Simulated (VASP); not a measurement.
# As15Ru8 (a cell with a defect) in VASP: notebook

The runs below take As15Ru8 (a cell with a defect) through single point, with PBE.

All numbers are computed with VASP 6.6.1; they aren't measurements. Logs are shortened: lines on timing, memory, paths and dates and some standing lists are left out, and cuts for length are marked.

## 1. The cell of the first run

The cell holds a defect, 23 atoms: a = 10.876 Å, b = 6.195 Å, c = 5.948 Å, α = 90.00°, β = 90.00°, γ = 90.00°.

## 2. Single point, PBE

INCAR

```
SYSTEM = As15Ru8
ALGO = Normal
EDIFF = 1E-6
ENCUT = 400
GGA = PE
GGA_COMPAT = .FALSE.
ISIF = 2
ISMEAR = -1
LASPH = .TRUE.
LCHARG = .FALSE.
LREAL = .FALSE.
LWAVE = .FALSE.
NBANDS = 110
NELM = 120
PREC = Accurate
SIGMA = 0.1
```

KPOINTS

```
k-points
0
G
  2 2 3
  0 0 0
```

POSCAR

```
As15Ru8
1.0
   10.8757640000      0.0000000000      0.0000000000
    0.0000000000      6.1947720000      0.0000000000
    0.0000000000      0.0000000000      5.9479180000
Ru As
8 15
Direct
   -0.0021137825     -0.0066661049      0.0038583249
    0.2490248961      0.4972990128      0.2498716358
   -0.0021104724     -0.0066704634      0.4958827610
    0.2492499837      0.4978893493      0.7498718039
    0.5037799643      0.0045109005     -0.0035560342
    0.7474138828      0.4966728396      0.2498711314
    0.5037829986      0.0045070262      0.5033021639
    0.7501049122      0.5282422017      0.7498712995
    0.0841151941      0.3569545417     -0.0036406016
    0.4140731630      0.6391768737     -0.0028833619
    0.3406608492      0.1332058710      0.2498734851
    0.1586907366      0.8653230498      0.2498697864
    0.0841158377      0.3569529274      0.5033862269
    0.4140737147      0.6391741294      0.5026266334
    0.3357370572      0.1310199956      0.7498719720
    0.1614218551      0.8639528622      0.7498718039
    0.5848710950      0.3702483320     -0.0035854563
    0.9140612099      0.6293708630      0.0010467528
    0.8347212205      0.1306577546      0.2498797058
    0.6633950498      0.8614643122      0.2498664238
    0.5848713709      0.3702463949      0.5033272147
    0.9140614857      0.6293686031      0.4986928199
    0.7223708606     -0.0536473336      0.7498721401
```

Potentials or basis: VASP PAW PBE potentials, release 64 (Ru_pv, As).

The run is started by

```bash
$ cat potpaw_PBE.64/Ru_pv/POTCAR potpaw_PBE.64/As/POTCAR > POTCAR
$ mpirun -np 1 vasp_std > vasp.out
```

OUTCAR:

```text
SYSTEM = As15Ru8
   EDIFF = 1E-6
   ENCUT = 400
   GGA = PE
   ISIF = 2
   ISMEAR = -1
   LASPH = .TRUE.
   LREAL = .FALSE.
   NELM = 120
   PREC = Accurate

 ion  position               nearest neighbor table
   1  0.998  0.993  0.004-  12 2.41  18 2.43   9 2.44  19 2.45  16 2.47   3 2.93   3 3.02
   2  0.249  0.497  0.250-  11 2.47  12 2.48   9 2.50  13 2.50  14 2.50  10 2.50   4 2.97   4 2.97

   3  0.998  0.993  0.496-  12 2.41  22 2.43  13 2.44  19 2.45  16 2.47   1 2.93   1 3.02
   4  0.249  0.498  0.750-  15 2.46  16 2.46  13 2.48   9 2.48  14 2.48  10 2.48   2 2.97   2 2.97

   5  0.504  0.005  0.996-  17 2.43  11 2.46  20 2.46  10 2.46  15 2.47  23 2.82   7 2.93   7 3.01

   6  0.747  0.497  0.250-  20 2.44  21 2.45  17 2.45  19 2.46  22 2.48  18 2.48   8 2.98   8 2.98

   7  0.504  0.005  0.503-  21 2.43  11 2.46  20 2.46  14 2.46  15 2.47  23 2.82   5 2.93   5 3.01

   8  0.750  0.528  0.750-  18 2.41  22 2.41  17 2.52  21 2.52  23 2.61   6 2.98   6 2.98
   9  0.084  0.357  0.996-   1 2.44   4 2.48   2 2.50  18 2.50
  10  0.414  0.639  0.997-   5 2.46   4 2.48  17 2.50   2 2.50
  11  0.341  0.133  0.250-   5 2.46   7 2.46   2 2.47  12 2.58
  12  0.159  0.865  0.250-   3 2.41   1 2.41   2 2.48  11 2.58
  13  0.084  0.357  0.503-   3 2.44   4 2.48   2 2.50  22 2.50
  14  0.414  0.639  0.503-   7 2.46   4 2.48  21 2.50   2 2.50
  15  0.336  0.131  0.750-   4 2.46   5 2.47   7 2.47  16 2.52
  16  0.161  0.864  0.750-   4 2.46   3 2.47   1 2.47  15 2.52
  17  0.585  0.370  0.996-   5 2.43   6 2.45  10 2.50   8 2.52
  18  0.914  0.629  0.001-   8 2.41   1 2.43   6 2.48   9 2.50
  19  0.835  0.131  0.250-   3 2.45   1 2.45   6 2.46  20 2.50
  20  0.663  0.861  0.250-   6 2.44   5 2.46   7 2.46  19 2.50
  21  0.585  0.370  0.503-   7 2.43   6 2.45  14 2.50   8 2.52
  22  0.914  0.629  0.499-   8 2.41   3 2.43   6 2.48  13 2.50
  23  0.722  0.946  0.750-   8 2.61   7 2.82   5 2.82

  LATTYP: Found a simple orthorhombic cell.
 ALAT       =     5.9479180000
 B/A-ratio  =     1.0415025896
 C/A-ratio  =     1.8284993169

  Lattice vectors:

 A1 = (   0.0000000000,   0.0000000000,  -5.9479180000)
 A2 = (   0.0000000000,   6.1947720000,   0.0000000000)
 A3 = (  10.8757640000,   0.0000000000,   0.0000000000)

Analysis of symmetry for initial positions (statically):
=====================================================================
 Subroutine PRICEL returns:
 Original cell was already a primitive cell.

 Routine SETGRP: Setting up the symmetry group for a
 simple orthorhombic supercell.

 Subroutine GETGRP returns: Found  1 space group operations
 (whereof  1 operations were pure point group operations)
 out of a pool of  8 trial point group operations.

The static configuration has the point symmetry C_1 .

Analysis of symmetry for dynamics (positions and initial velocities):
=====================================================================
 Subroutine PRICEL returns:
 Original cell was already a primitive cell.

 Routine SETGRP: Setting up the symmetry group for a
 simple orthorhombic supercell.

 Subroutine GETGRP returns: Found  1 space group operations
 (whereof  1 operations were pure point group operations)
 out of a pool of  8 trial point group operations.

The dynamic configuration has the point symmetry C_1 .

 Subroutine INISYM returns: Found  1 space group operations
 (whereof  1 operations are pure point group operations),
 and found     1 'primitive' translations

----------------------------------------------------------------------------------------

                                     Primitive cell

  volume of cell :     400.7284

  direct lattice vectors                    reciprocal lattice vectors
    10.875764000  0.000000000  0.000000000     0.091947563  0.000000000  0.000000000
     0.000000000  6.194772000  0.000000000     0.000000000  0.161426442  0.000000000
     0.000000000  0.000000000  5.947918000     0.000000000  0.000000000  0.168126057

  length of vectors
    10.875764000  6.194772000  5.947918000     0.091947563  0.161426442  0.168126057

  position of ions in fractional coordinates (direct lattice)
     0.997886218  0.993333895  0.003858325
     0.249024896  0.497299013  0.249871636
     0.997889528  0.993329537  0.495882761
     0.249249984  0.497889349  0.749871804
     0.503779964  0.004510901  0.996443966
     0.747413883  0.496672840  0.249871131
[... 15 lines left out ...]
     0.914061486  0.629368603  0.498692820
     0.722370861  0.946352666  0.749872140

  ion indices of the primitive-cell ions
   primitive index   ion index
                 1           1
                 2           2
                 3           3
                 4           4
                 5           5
                 6           6
[... 15 lines left out ...]
                22          22
                23          23

----------------------------------------------------------------------------------------

 KPOINTS: k-points

Automatic generation of k-mesh.
 Grid dimensions read from file:
 generate k-points for:    2    2    3

 Generating k-lattice:

  Cartesian coordinates                     Fractional coordinates (reciprocal lattice)
     0.045973782  0.000000000  0.000000000     0.500000000  0.000000000  0.000000000
     0.000000000  0.080713221  0.000000000     0.000000000  0.500000000  0.000000000
     0.000000000  0.000000000  0.056042019     0.000000000  0.000000000  0.333333333

  Length of vectors
     0.045973782  0.080713221  0.056042019

  Shift w.r.t. Gamma in fractional coordinates (k-lattice)
     0.000000000  0.000000000  0.000000000

 Subroutine IBZKPT returns following result:
 ===========================================

 Found      8 irreducible k-points:

 Following reciprocal coordinates:
            Coordinates               Weight
  0.000000  0.000000  0.000000      1.000000
  0.500000  0.000000  0.000000      1.000000
  0.000000  0.500000  0.000000      1.000000
  0.500000  0.500000  0.000000      1.000000
  0.000000  0.000000  0.333333      2.000000
  0.500000  0.000000  0.333333      2.000000
  0.000000  0.500000  0.333333      2.000000
  0.500000  0.500000  0.333333      2.000000
   k-points           NKPTS =      8   k-points in BZ     NKDIM =      8   number of bands    NBANDS=    110
   number of dos      NEDOS =    301   number of ions     NIONS =     23
   total plane-waves  NPLWV = 115200
   dimension x,y,z NGX =    72 NGY =   40 NGZ =   40
   dimension x,y,z NGXF=   144 NGYF=   80 NGZF=   80
   ions per type =               8  15
   NGX,Y,Z   is equivalent  to a cutoff of  11.01, 10.73, 11.18 a.u.
   NGXF,Y,Z  is equivalent  to a cutoff of  22.01, 21.47, 22.36 a.u.
 SYSTEM =  As15Ru8
   PREC   = accura    normal or accurate (medium, high low for compatibility)
   ISTART =      0    job   : 0-new  1-cont  2-samecut
   ICHARG =      2    charge: 1-file 2-atom 10-const
   ISPIN  =      1    spin polarized calculation?
   LNONCOLLINEAR =      F non collinear calculations
   LSORBIT =      F    spin-orbit coupling
   LASPH  =      T    aspherical Exc in radial PAW
   ENCUT  =  400.0 eV  29.40 Ry    5.42 a.u.  17.74 10.10  9.70*2*pi/ulx,y,z
   NELM   =    120;   NELMIN=  2; NELMDL= -5     # of ELM steps
   EDIFF  = 0.1E-05   stopping-criterion for ELM
   LREAL  =      F    real-space projection
   EDIFFG = 0.1E-04   stopping-criterion for IOM
   NSW    =      0    number of steps for IOM
   IBRION =     -1    ionic relax: 0-MD 1-quasi-New 2-CG
   NFREE  =      0    steps in history (QN), initial steepest desc. (CG)
   ISIF   =      2    stress and relaxation
   ISYM   =      2    0-nonsym 1-usesym 2-fastsym
   POTIM  = 0.5000    time-step for ionic-motion
   TEBEG  =    0.0;   TEEND  =   0.0 temperature during run
   PSTRESS=    0.0 pullay stress
   NELECT =     187.0000    total number of electrons
   NUPDOWN=      -1.0000    fix difference up-down
   EMIN   =  10.00;   EMAX   =-10.00  energy-range for DOS
   EFERMI =   0.00;   METHOD = LEGACY
   ISMEAR =    -1;   SIGMA  =   0.10  broadening in eV -4-tet -1-fermi 0-gaus
   EFERMI_NEDOS =   21; number of points for ismear=-14 and -15
   IALGO  =     38    algorithm
   IMIX   =      4    mixing-type and parameters
     AMIX     =   0.40;   BMIX     =  1.00
     AMIX_MAG =   1.60;   BMIX_MAG =  1.00
  volume/ion in A,a.u.               =      17.42       117.58
  Fermi-wavevector in a.u.,A,eV,Ry     =   1.269810  2.399593 21.938264  1.612417
  Thomas-Fermi vector in A             =   2.402831
   LORBIT       =      0    0 simple, 1 ext, 2 COOP (PROOUT), +10 PAW based schemes
   GGA     = PE    functional components
   LHFCALC =     F    Hartree Fock is set to
   AEXX    =    0.0000 exact exchange contribution
   IVDW    =     0    specifies the selected vdW correction
   LEPSILON=     F    determine dielectric tensor
   LRPA    =     F    only Hartree local field effects (RPA)
 non-spin polarized calculation
  energy-cutoff  :      400.00
  volume of cell :      400.73
 maximum number of plane-waves:      7340
 NGX is ok and might be reduce to    72
   NGX = 35   NGY = 21   NGZ = 19

 number of electron     186.9999960 magnetization

 Free energy of the ion-electron system (eV)
  ---------------------------------------------------
  ext. energy  EPLUGINS =         0.00000000
  ---------------------------------------------------
  free energy    TOTEN  =      -149.06547644 eV

  energy without entropy =     -148.76700745  energy(sigma->0) =     -148.91624194

 E-fermi :   7.3515     XC(G=0): -11.4430

 val. band max:        7.2555233360   @ k =   0.0000   0.0000   0.0000
 cond. band min:       7.3515697348   @ k =   0.0000   0.5000   0.3333
 fundamental gap:      0.0960463988
 Fermi energy:         7.3515265163

 k-point     1 :       0.0000    0.0000    0.0000
  band No.  band energies     occupation
      1     -35.2061      2.00000
      2     -35.1802      2.00000
      3     -35.1213      2.00000
      4     -35.1181      2.00000
      5     -35.0535      2.00000
      6     -35.0446      2.00000
[... 97 lines left out ...]
    104      10.0396      0.00000
    105      10.2297      0.00000

 k-point     2 :       0.5000    0.0000    0.0000
  band No.  band energies     occupation
      1     -35.2061      2.00000
      2     -35.1802      2.00000
      3     -35.1212      2.00000
      4     -35.1182      2.00000
      5     -35.0534      2.00000
      6     -35.0446      2.00000
[... 640 lines left out ...]
 k-point     8 :       0.5000    0.5000    0.3333
  band No.  band energies     occupation
      1     -35.1780      2.00000
      2     -35.1292      2.00000
      3     -35.1206      2.00000
      4     -35.1158      2.00000
      5     -35.0559      2.00000
      6     -35.0205      2.00000
[... 97 lines left out ...]
    104       9.4570      0.00000
    105       9.6309      0.00000
 [bands above 105 left out]

------------------------ aborting loop because EDIFF is reached ----------------------------------------

  FORCE on cell =-STRESS in cart. coord.  units (eV):
  Direction    XX          YY          ZZ          XY          YZ          ZX
  --------------------------------------------------------------------------------------
  -------------------------------------------------------------------------------------
  Total        0.0238864      4.6379264      4.9761615     -0.4536706     -0.0000779      0.0001136
  in kB        0.0955018     18.5431861     19.8955052     -1.8138492     -0.0003116      0.0004540
  external PRESSURE =      12.8447310 kB  Pullay stress =       0.0000000 kB

 VOLUME and BASIS-vectors are now :
 -----------------------------------------------------------------------------
  energy-cutoff  :      400.00
  volume of cell :      400.73
      direct lattice vectors                 reciprocal lattice vectors
    10.875764000  0.000000000  0.000000000     0.091947563  0.000000000  0.000000000
     0.000000000  6.194772000  0.000000000     0.000000000  0.161426442  0.000000000
     0.000000000  0.000000000  5.947918000     0.000000000  0.000000000  0.168126057

 POSITION                                       TOTAL-FORCE (eV/Angst)
 -----------------------------------------------------------------------------------
     10.85278      6.15348      0.02295         0.092302      0.065672      0.074809
      2.70834      3.08065      1.48622         0.022583      0.009576     -0.000059
     10.85281      6.15345      2.94947         0.092255      0.065771     -0.074744
      2.71078      3.08431      4.46018         0.035114      0.009344      0.000023
      5.47899      0.02794      5.92677         0.086251      0.014326     -0.072114
      8.12870      3.07677      1.48621        -0.043035     -0.002786     -0.000081
[... 15 lines left out ...]
      9.94112      3.89880      2.96618         0.074363      0.096853     -0.096542
      7.85634      5.86244      4.46018        -0.987349     -1.124609      0.000000
 -----------------------------------------------------------------------------------
    total drift:                               -0.000558      0.000675     -0.000317

  FREE ENERGIE OF THE ION-ELECTRON SYSTEM (eV)
  ---------------------------------------------------
  free  energy   TOTEN  =      -149.0654764369 eV

  energy  without entropy=     -148.7670074503  energy(sigma->0) =     -148.91624194
```

Wall time 7.6 min (1 thread of Oxide Virtual Turin-like, shared host); peak memory 0.39 GiB.

What came out:

```
Free energy            : -149.0655 eV
Pressure               : 1.3 GPa
Largest force          : 1.497 eV/Å
Band gap on the k mesh : zero (an odd number of electrons rules out a gap without spin polarisation)
```

Forces in eV/Å, atoms in the order of the input:
```
Ru   0.092  0.066  0.075
Ru   0.023  0.010  0.000
Ru   0.092  0.066 -0.075
Ru   0.035  0.009  0.000
Ru   0.086  0.014 -0.072
Ru  -0.043 -0.003  0.000
Ru   0.086  0.014  0.072
Ru   0.054  0.684  0.000
As   0.039 -0.020 -0.015
As   0.016  0.053 -0.002
As   0.015  0.033  0.000
As   0.117  0.038  0.000
As   0.039 -0.020  0.015
As   0.016  0.053  0.002
As   0.019  0.009  0.000
As   0.006  0.000  0.000
As   0.039 -0.002 -0.014
As   0.074  0.097  0.097
As   0.025 -0.050  0.000
As   0.043 -0.024  0.000
As   0.039 -0.002  0.014
As   0.074  0.097 -0.097
As  -0.987 -1.125  0.000
```

Stress tensor (GPa, compression positive):
```
 0.01 -0.18  0.00
-0.18  1.85  0.00
 0.00  0.00  1.99
```

Caveat: the k points lie up to 0.51 Å⁻¹ apart, too coarse for converged energies and pressures of a metal; an odd number of electrons without spin polarisation forces a metal; a magnetic or distorted state may lie lower.

## 3. Single point, PBE

INCAR

```
ALGO = Normal
EDIFF = 1E-6
ENCUT = 400
GGA = PE
GGA_COMPAT = F
ISIF = 2
ISMEAR = -1
LASPH = T
LCHARG = F
LREAL = F
LWAVE = F
NBANDS = 110
NELM = 120
PREC = Accurate
SIGMA = 0.1
```

KPOINTS

```
k-points
0
Gamma
  2 2 3
```

POSCAR

```
As15Ru8
1.0
   10.8757640000      0.0000000000      0.0000000000
    0.0000000000      6.1947720000      0.0000000000
    0.0000000000      0.0000000000      5.9479180000
Ru As
8 15
Direct
    0.0004770240     -0.0044285730      0.0041389273
    0.2490823633      0.4982159150      0.2498864308
    0.0004824489     -0.0044337386      0.4956335982
    0.2501507940      0.4987628278      0.7498877759
    0.5027567718      0.0019468029     -0.0029435510
    0.7480924558      0.4967080306      0.2498879440
    0.5027562202      0.0019455115      0.5027189346
    0.7479349497      0.5245831485      0.7498877759
    0.0838265707      0.3591919121     -0.0040933651
    0.4139197026      0.6369637171     -0.0012666617
    0.3381143614      0.1349019786      0.2498872715
    0.1604097882      0.8669337629      0.2498835727
    0.0838282258      0.3591894908      0.5038711025
    0.4139191509      0.6369633943      0.5010418772
    0.3355866310      0.1317937125      0.7498889527
    0.1624913891      0.8635852942      0.7498867671
    0.5852627917      0.3691646763     -0.0026385703
    0.9146434218      0.6334049098      0.0021414216
    0.8359845800      0.1273194558      0.2499037478
    0.6640857599      0.8603967991      0.2498872715
    0.5852621480      0.3691645149      0.5024131133
    0.9146443413      0.6334015199      0.4976305995
    0.6878272644     -0.1005052325      0.7498894571
```

Potentials or basis: VASP PAW PBE potentials, release 64 (Ru_pv, As).

The run is started by

```bash
$ cat potpaw_PBE.64/Ru_pv/POTCAR potpaw_PBE.64/As/POTCAR > POTCAR
$ mpirun -np 1 vasp_std > vasp.out
```

It took 9.6 min on 1 thread of Oxide Virtual Turin-like, shared host; peak memory 0.39 GiB.

The run converged. Its results:

- Free energy: -149.5543 eV
- Pressure: 2.3 GPa
- Largest force: 0.508 eV/Å
- Band gap on the k mesh: zero (an odd number of electrons rules out a gap without spin polarisation)

Forces on the atoms (eV/Å):
```
Ru   0.041  0.042  0.009
Ru   0.020  0.027  0.000
Ru   0.041  0.042 -0.008
Ru   0.012  0.012  0.000
Ru   0.003  0.001  0.002
Ru  -0.005  0.010  0.000
Ru   0.003  0.001 -0.002
Ru   0.032  0.004  0.000
As   0.020 -0.001 -0.005
As   0.005  0.029  0.009
As  -0.017  0.028  0.000
As   0.050  0.016  0.000
As   0.020 -0.001  0.005
As   0.005  0.029 -0.009
As   0.023  0.027  0.000
As   0.014  0.000  0.000
As   0.025 -0.029  0.012
As   0.011  0.065  0.002
As   0.039 -0.003  0.000
As   0.020 -0.019  0.000
As   0.025 -0.029 -0.012
As   0.011  0.065 -0.002
As  -0.398 -0.315  0.000
```

Stress tensor (GPa, compression positive):
```
1.88 0.09 0.00
0.09 2.54 0.00
0.00 0.00 2.60
```

Levels at points of the mesh, in eV from the Fermi level:
| k point | band 91 | band 92 | band 93 | band 94 | band 95 | band 96 | band 97 | band 98 |
| --- | --- | --- | --- | --- | --- | --- | --- | --- |
| (0.00, 0.00, 0.00) | -0.43 | -0.33 | -0.23 | -0.23 | 0.55 | 0.86 | 1.20 | 1.42 |
| (0.50, 0.00, 0.00) | -0.50 | -0.36 | -0.21 | -0.10 | 0.51 | 1.20 | 1.37 | 1.38 |
| (0.00, 0.50, 0.00) | -0.35 | -0.22 | -0.21 | 0.11 | 1.05 | 1.08 | 1.09 | 1.14 |
| (0.50, 0.50, 0.00) | -0.48 | -0.40 | -0.19 | -0.17 | 0.59 | 1.04 | 1.13 | 1.17 |

Caveat: the k points lie up to 0.51 Å⁻¹ apart, too coarse for converged energies and pressures of a metal; an odd number of electrons without spin polarisation forces a metal; a magnetic or distorted state may lie lower.

The gap in the log of VASP goes by the Fermi energy; the results here count the filled bands.